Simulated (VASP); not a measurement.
# LiMg3 (Pm-3m) in VASP: a series of runs

Runs on LiMg3. Level: LDA. Tasks: single point.

Program: VASP 6.6.1. These are calculated values, not measurements. Logs are shortened: lines on timing, memory, paths and dates and some standing lists are left out, and cuts for length are marked.

## (1) The crystal as given

It takes space group Pm-3m (No. 221, cubic). The conventional cell has a = 4.526 Å, b = 4.526 Å, c = 4.526 Å, α = 90.00°, β = 90.00°, γ = 90.00°. Around Li (site symmetry m-3m) lie 12 Mg at 3.20 Å. Around Mg (site symmetry 4/mmm) lie 4 Li at 3.20 Å and 8 Mg at 3.20 Å.

The cell comes from a database or a generator and needn't be the stable form of this composition.

## (2) Single point, LDA

The input, INCAR:

```
ALGO = Normal
EDIFF = 1E-7
ENCUT = 520
ISIF = 2
ISMEAR = -1
LASPH = True
LCHARG = False
LREAL = False
LWAVE = False
NBANDS = 12
NELM = 80
PREC = Accurate
SIGMA = 0.1
```

The input, KPOINTS:

```
k-points
0
Gamma
  5 5 5
```

The input, POSCAR:

```
LiMg3
1.0
    4.5256931335      0.0000000000      0.0000000000
    0.0000000000      4.5256931335      0.0000000000
    0.0000000000      0.0000000000      4.5256931335
Li Mg
1 3
Direct
    0.0000000000      0.0000000000      0.0000000000
    0.5000000000      0.5000000000      0.0000000000
    0.5000000000      0.0000000000      0.5000000000
    0.0000000000      0.5000000000      0.5000000000
```

Potentials or basis: VASP PAW LDA potentials, release 64 (Li_sv, Mg).

Started as:

```
$ cat potpaw_LDA.64/Li_sv/POTCAR potpaw_LDA.64/Mg/POTCAR > POTCAR
$ mpirun -np 1 vasp_std > vasp.out
```

OUTCAR:

```text
EDIFF = 1E-7
   ENCUT = 520
   ISIF = 2
   ISMEAR = -1
   LASPH = True
   LREAL = False
   NELM = 80
   PREC = Accurate

 ion  position               nearest neighbor table
   1  0.000  0.000  0.000-
   2  0.500  0.500  0.000-   3 3.20   4 3.20   3 3.20   4 3.20   3 3.20   3 3.20   4 3.20   4 3.20

   3  0.500  0.000  0.500-   2 3.20   4 3.20   2 3.20   2 3.20   4 3.20   2 3.20   4 3.20   4 3.20

   4  0.000  0.500  0.500-   2 3.20   3 3.20   2 3.20   3 3.20   2 3.20   3 3.20   2 3.20   3 3.20

  LATTYP: Found a simple cubic cell.
 ALAT       =     4.5256931335

  Lattice vectors:

 A1 = (   4.5256931335,   0.0000000000,   0.0000000000)
 A2 = (   0.0000000000,   4.5256931335,   0.0000000000)
 A3 = (   0.0000000000,   0.0000000000,   4.5256931335)

Analysis of symmetry for initial positions (statically):
=====================================================================
 Subroutine PRICEL returns:
 Original cell was already a primitive cell.

 Routine SETGRP: Setting up the symmetry group for a
 simple cubic supercell.

 Subroutine GETGRP returns: Found 48 space group operations
 (whereof 48 operations were pure point group operations)
 out of a pool of 48 trial point group operations.

The static configuration has the point symmetry O_h .

Analysis of symmetry for dynamics (positions and initial velocities):
=====================================================================
 Subroutine PRICEL returns:
 Original cell was already a primitive cell.

 Routine SETGRP: Setting up the symmetry group for a
 simple cubic supercell.

 Subroutine GETGRP returns: Found 48 space group operations
 (whereof 48 operations were pure point group operations)
 out of a pool of 48 trial point group operations.

The dynamic configuration has the point symmetry O_h .

 Subroutine INISYM returns: Found 48 space group operations
 (whereof 48 operations are pure point group operations),
 and found     1 'primitive' translations

----------------------------------------------------------------------------------------

                                     Primitive cell

  volume of cell :      92.6948

  direct lattice vectors                    reciprocal lattice vectors
     4.525693133  0.000000000  0.000000000     0.220960629  0.000000000  0.000000000
     0.000000000  4.525693133  0.000000000     0.000000000  0.220960629  0.000000000
     0.000000000  0.000000000  4.525693133     0.000000000  0.000000000  0.220960629

  length of vectors
     4.525693133  4.525693133  4.525693133     0.220960629  0.220960629  0.220960629

  position of ions in fractional coordinates (direct lattice)
     0.000000000  0.000000000  0.000000000
     0.500000000  0.500000000  0.000000000
     0.500000000  0.000000000  0.500000000
     0.000000000  0.500000000  0.500000000

  ion indices of the primitive-cell ions
   primitive index   ion index
                 1           1
                 2           2
                 3           3
                 4           4

----------------------------------------------------------------------------------------

 KPOINTS: k-points

Automatic generation of k-mesh.
 Grid dimensions read from file:
 generate k-points for:    5    5    5

 Generating k-lattice:

  Cartesian coordinates                     Fractional coordinates (reciprocal lattice)
     0.044192126  0.000000000  0.000000000     0.200000000  0.000000000  0.000000000
     0.000000000  0.044192126  0.000000000     0.000000000  0.200000000  0.000000000
     0.000000000  0.000000000  0.044192126     0.000000000  0.000000000  0.200000000

  Length of vectors
     0.044192126  0.044192126  0.044192126

  Shift w.r.t. Gamma in fractional coordinates (k-lattice)
     0.000000000  0.000000000  0.000000000

 Subroutine IBZKPT returns following result:
 ===========================================

 Found     10 irreducible k-points:

 Following reciprocal coordinates:
            Coordinates               Weight
  0.000000  0.000000  0.000000      1.000000
  0.200000  0.000000  0.000000      6.000000
  0.400000  0.000000  0.000000      6.000000
  0.200000  0.200000  0.000000     12.000000
  0.400000  0.200000  0.000000     24.000000
  0.400000  0.400000  0.000000     12.000000
  0.200000  0.200000  0.200000      8.000000
  0.400000  0.200000  0.200000     24.000000
  0.400000  0.400000  0.200000     24.000000
  0.400000  0.400000  0.400000      8.000000
   k-points           NKPTS =     10   k-points in BZ     NKDIM =     10   number of bands    NBANDS=     12
   number of dos      NEDOS =    301   number of ions     NIONS =      4
   total plane-waves  NPLWV =  46656
   dimension x,y,z NGX =    36 NGY =   36 NGZ =   36
   dimension x,y,z NGXF=    72 NGYF=   72 NGZF=   72
   ions per type =               1   3
   NGX,Y,Z   is equivalent  to a cutoff of  13.22, 13.22, 13.22 a.u.
   NGXF,Y,Z  is equivalent  to a cutoff of  26.45, 26.45, 26.45 a.u.
 SYSTEM =  unknown system
   PREC   = accura    normal or accurate (medium, high low for compatibility)
   ISTART =      0    job   : 0-new  1-cont  2-samecut
   ICHARG =      2    charge: 1-file 2-atom 10-const
   ISPIN  =      1    spin polarized calculation?
   LNONCOLLINEAR =      F non collinear calculations
   LSORBIT =      F    spin-orbit coupling
   LASPH  =      T    aspherical Exc in radial PAW
   ENCUT  =  520.0 eV  38.22 Ry    6.18 a.u.   8.41  8.41  8.41*2*pi/ulx,y,z
   NELM   =     80;   NELMIN=  2; NELMDL= -5     # of ELM steps
   EDIFF  = 0.1E-06   stopping-criterion for ELM
   LREAL  =      F    real-space projection
   EDIFFG = 0.1E-05   stopping-criterion for IOM
   NSW    =      0    number of steps for IOM
   IBRION =     -1    ionic relax: 0-MD 1-quasi-New 2-CG
   NFREE  =      0    steps in history (QN), initial steepest desc. (CG)
   ISIF   =      2    stress and relaxation
   ISYM   =      2    0-nonsym 1-usesym 2-fastsym
   POTIM  = 0.5000    time-step for ionic-motion
   TEBEG  =    0.0;   TEEND  =   0.0 temperature during run
   PSTRESS=    0.0 pullay stress
   NELECT =       9.0000    total number of electrons
   NUPDOWN=      -1.0000    fix difference up-down
   EMIN   =  10.00;   EMAX   =-10.00  energy-range for DOS
   EFERMI =   0.00;   METHOD = LEGACY
   ISMEAR =    -1;   SIGMA  =   0.10  broadening in eV -4-tet -1-fermi 0-gaus
   EFERMI_NEDOS =   21; number of points for ismear=-14 and -15
   IALGO  =     38    algorithm
   IMIX   =      4    mixing-type and parameters
     AMIX     =   0.40;   BMIX     =  1.00
     AMIX_MAG =   1.60;   BMIX_MAG =  1.00
  volume/ion in A,a.u.               =      23.17       156.38
  Fermi-wavevector in a.u.,A,eV,Ry     =   0.752438  1.421901  7.703109  0.566163
  Thomas-Fermi vector in A             =   1.849648
   LORBIT       =      0    0 simple, 1 ext, 2 COOP (PROOUT), +10 PAW based schemes
   GGA     = CA    functional components
   LHFCALC =     F    Hartree Fock is set to
   AEXX    =    0.0000 exact exchange contribution
   IVDW    =     0    specifies the selected vdW correction
   LEPSILON=     F    determine dielectric tensor
   LRPA    =     F    only Hartree local field effects (RPA)
 non-spin polarized calculation
  energy-cutoff  :      520.00
  volume of cell :       92.69
 maximum number of plane-waves:      2517
 NGX is ok and might be reduce to    36
   NGX = 17   NGY = 17   NGZ = 17

 number of electron       9.0000011 magnetization

 Free energy of the ion-electron system (eV)
  ---------------------------------------------------
  ext. energy  EPLUGINS =         0.00000000
  ---------------------------------------------------
  free energy    TOTEN  =        -7.57196961 eV

  energy without entropy =       -7.52275310  energy(sigma->0) =       -7.54736136

 E-fermi :   1.6602     XC(G=0):  -8.2291

 val. band max:        1.5094525246   @ k =   0.4000   0.2000   0.2000
 cond. band min:       1.6946386295   @ k =   0.4000   0.4000   0.4000
 fundamental gap:      0.1851861049
 Fermi energy:         1.6602117687

 k-point     1 :       0.0000    0.0000    0.0000
  band No.  band energies     occupation
      1     -43.7882      2.00000
      2      -4.3154      2.00000
      3       2.0332      0.04688
      4       2.0332      0.04688
      5       2.0332      0.04688
      6       3.1521      0.00000
      7       3.1521      0.00000
      8       3.9421      0.00000
      9       8.7022      0.00000
     10       8.7035      0.00000
     11       8.7108      0.00000
     12       8.7732      0.00000

 k-point     2 :       0.2000    0.0000    0.0000
  band No.  band energies     occupation
      1     -43.7882      2.00000
      2      -4.0421      2.00000
      3       0.1646      2.00000
      4       2.3022      0.00325
      5       2.3022      0.00325
      6       3.4362      0.00000
      7       3.8295      0.00000
      8       5.7675      0.00000
      9       6.3577      0.00000
     10       6.3577      0.00000
     11       7.6192      0.00000
     12       8.0559      0.00000

 k-point     3 :       0.4000    0.0000    0.0000
  band No.  band energies     occupation
      1     -43.7882      2.00000
      2      -3.2675      2.00000
      3      -1.6602      2.00000
      4       3.1079      0.00000
      5       3.1079      0.00000
      6       4.1138      0.00000
      7       4.2362      0.00000
      8       4.4683      0.00000
      9       4.4683      0.00000
     10       5.8646      0.00000
     11       7.1347      0.00000
     12       9.1653      0.00000
[... 76 lines left out ...]
 k-point     9 :       0.4000    0.4000    0.2000
  band No.  band energies     occupation
      1     -43.7881      2.00000
      2      -1.9000      2.00000
      3      -0.5810      2.00000
      4      -0.2199      2.00000
      5       1.0690      1.99460
      6       2.4030      0.00119
      7       3.6356      0.00000
      8       3.9555      0.00000
      9       5.2515      0.00000
     10       7.9515      0.00000
     11       9.0949      0.00000
     12       9.3693      0.00000

 k-point    10 :       0.4000    0.4000    0.4000
  band No.  band energies     occupation
      1     -43.7881      2.00000
      2      -1.0834      2.00000
      3       0.2757      2.00000
      4       0.2757      2.00000
      5       0.4852      1.99998
      6       1.6946      0.82955
      7       1.6946      0.82955
      8       2.4429      0.00080
      9       3.7913      0.00000
     10      11.1749      0.00000
     11      11.2219      0.00000
     12      11.2219      0.00000

------------------------ aborting loop because EDIFF is reached ----------------------------------------

  FORCE on cell =-STRESS in cart. coord.  units (eV):
  Direction    XX          YY          ZZ          XY          YZ          ZX
  --------------------------------------------------------------------------------------
  -------------------------------------------------------------------------------------
  Total       -1.9142490     -1.9142490     -1.9142490     -0.0000000      0.0000000     -0.0000000
  in kB      -33.0867193    -33.0867193    -33.0867193     -0.0000000      0.0000000     -0.0000000
  external PRESSURE =     -33.0867193 kB  Pullay stress =       0.0000000 kB

 VOLUME and BASIS-vectors are now :
 -----------------------------------------------------------------------------
  energy-cutoff  :      520.00
  volume of cell :       92.69
      direct lattice vectors                 reciprocal lattice vectors
     4.525693133  0.000000000  0.000000000     0.220960629  0.000000000  0.000000000
     0.000000000  4.525693133  0.000000000     0.000000000  0.220960629  0.000000000
     0.000000000  0.000000000  4.525693133     0.000000000  0.000000000  0.220960629

 POSITION                                       TOTAL-FORCE (eV/Angst)
 -----------------------------------------------------------------------------------
      0.00000      0.00000      0.00000         0.000000      0.000000      0.000000
      2.26285      2.26285      0.00000         0.000000      0.000000      0.000000
      2.26285      0.00000      2.26285         0.000000      0.000000      0.000000
      0.00000      2.26285      2.26285         0.000000      0.000000      0.000000
 -----------------------------------------------------------------------------------
    total drift:                               -0.000000     -0.000000     -0.000000

  FREE ENERGIE OF THE ION-ELECTRON SYSTEM (eV)
  ---------------------------------------------------
  free  energy   TOTEN  =        -7.5719696128 eV

  energy  without entropy=       -7.5227531029  energy(sigma->0) =       -7.54736136
```

It took 6.2 s on 1 thread of AMD EPYC 9R45 (Zen 5), shared host; peak memory 0.14 GiB.

Results:

* Free energy: -7.5720 eV
* Band gap on the k mesh: none (metal or under the smearing width)

Caveat: the cutoff is under 1.25 times the usual one of these potentials, so pressure, stress and relaxed cells hold a basis-set (Pulay) error.

## (3) Single point, LDA

This run uses another cell than the first one, of 24.03 Å³/atom, 1.037 times its volume.

The input, INCAR:

```
PREC = Accurate
ENCUT = 520
EDIFF = 1E-7
ISMEAR = -1
SIGMA = 0.1
LREAL = False
LASPH = True
NELM = 100
ALGO = Normal
ISIF = 2
LWAVE = False
LCHARG = False
GGA = CA
NBANDS = 12
```

The input, KPOINTS:

```
regular mesh
0
Gamma
  5 5 5
```

The input, POSCAR:

```
LiMg3
1.0
    4.5808899531      0.0000000000      0.0000000000
    0.0000000000      4.5808899531      0.0000000000
    0.0000000000      0.0000000000      4.5808899531
Li Mg
1 3
Direct
    0.0000000000      0.0000000000      0.0000000000
    0.5000000000      0.5000000000      0.0000000000
    0.5000000000      0.0000000000      0.5000000000
    0.0000000000      0.5000000000      0.5000000000
```

Potentials or basis: VASP PAW LDA potentials, release 64 (Li_sv, Mg).

Started as:

```
$ cat potpaw_LDA.64/Li_sv/POTCAR potpaw_LDA.64/Mg/POTCAR > POTCAR
$ mpirun -np 1 vasp_std > vasp.out
```

Wall time 6.2 s (1 thread of AMD EPYC 9R45 (Zen 5), shared host); peak memory 0.14 GiB.

The run converged. Its results:

```
Free energy            : -7.4944 eV
Band gap on the k mesh : none (metal or under the smearing width)
```

Levels at points of the mesh, in eV from the Fermi level:
```tsv
k point	band 1	band 2	band 3	band 4	band 5	band 6	band 7	band 8
(0.00, 0.00, 0.00)	-45.53	-5.85	0.37	0.37	0.37	1.42	1.42	2.26
```

Caveat: the cutoff is under 1.25 times the usual one of these potentials, so pressure, stress and relaxed cells hold a basis-set (Pulay) error.
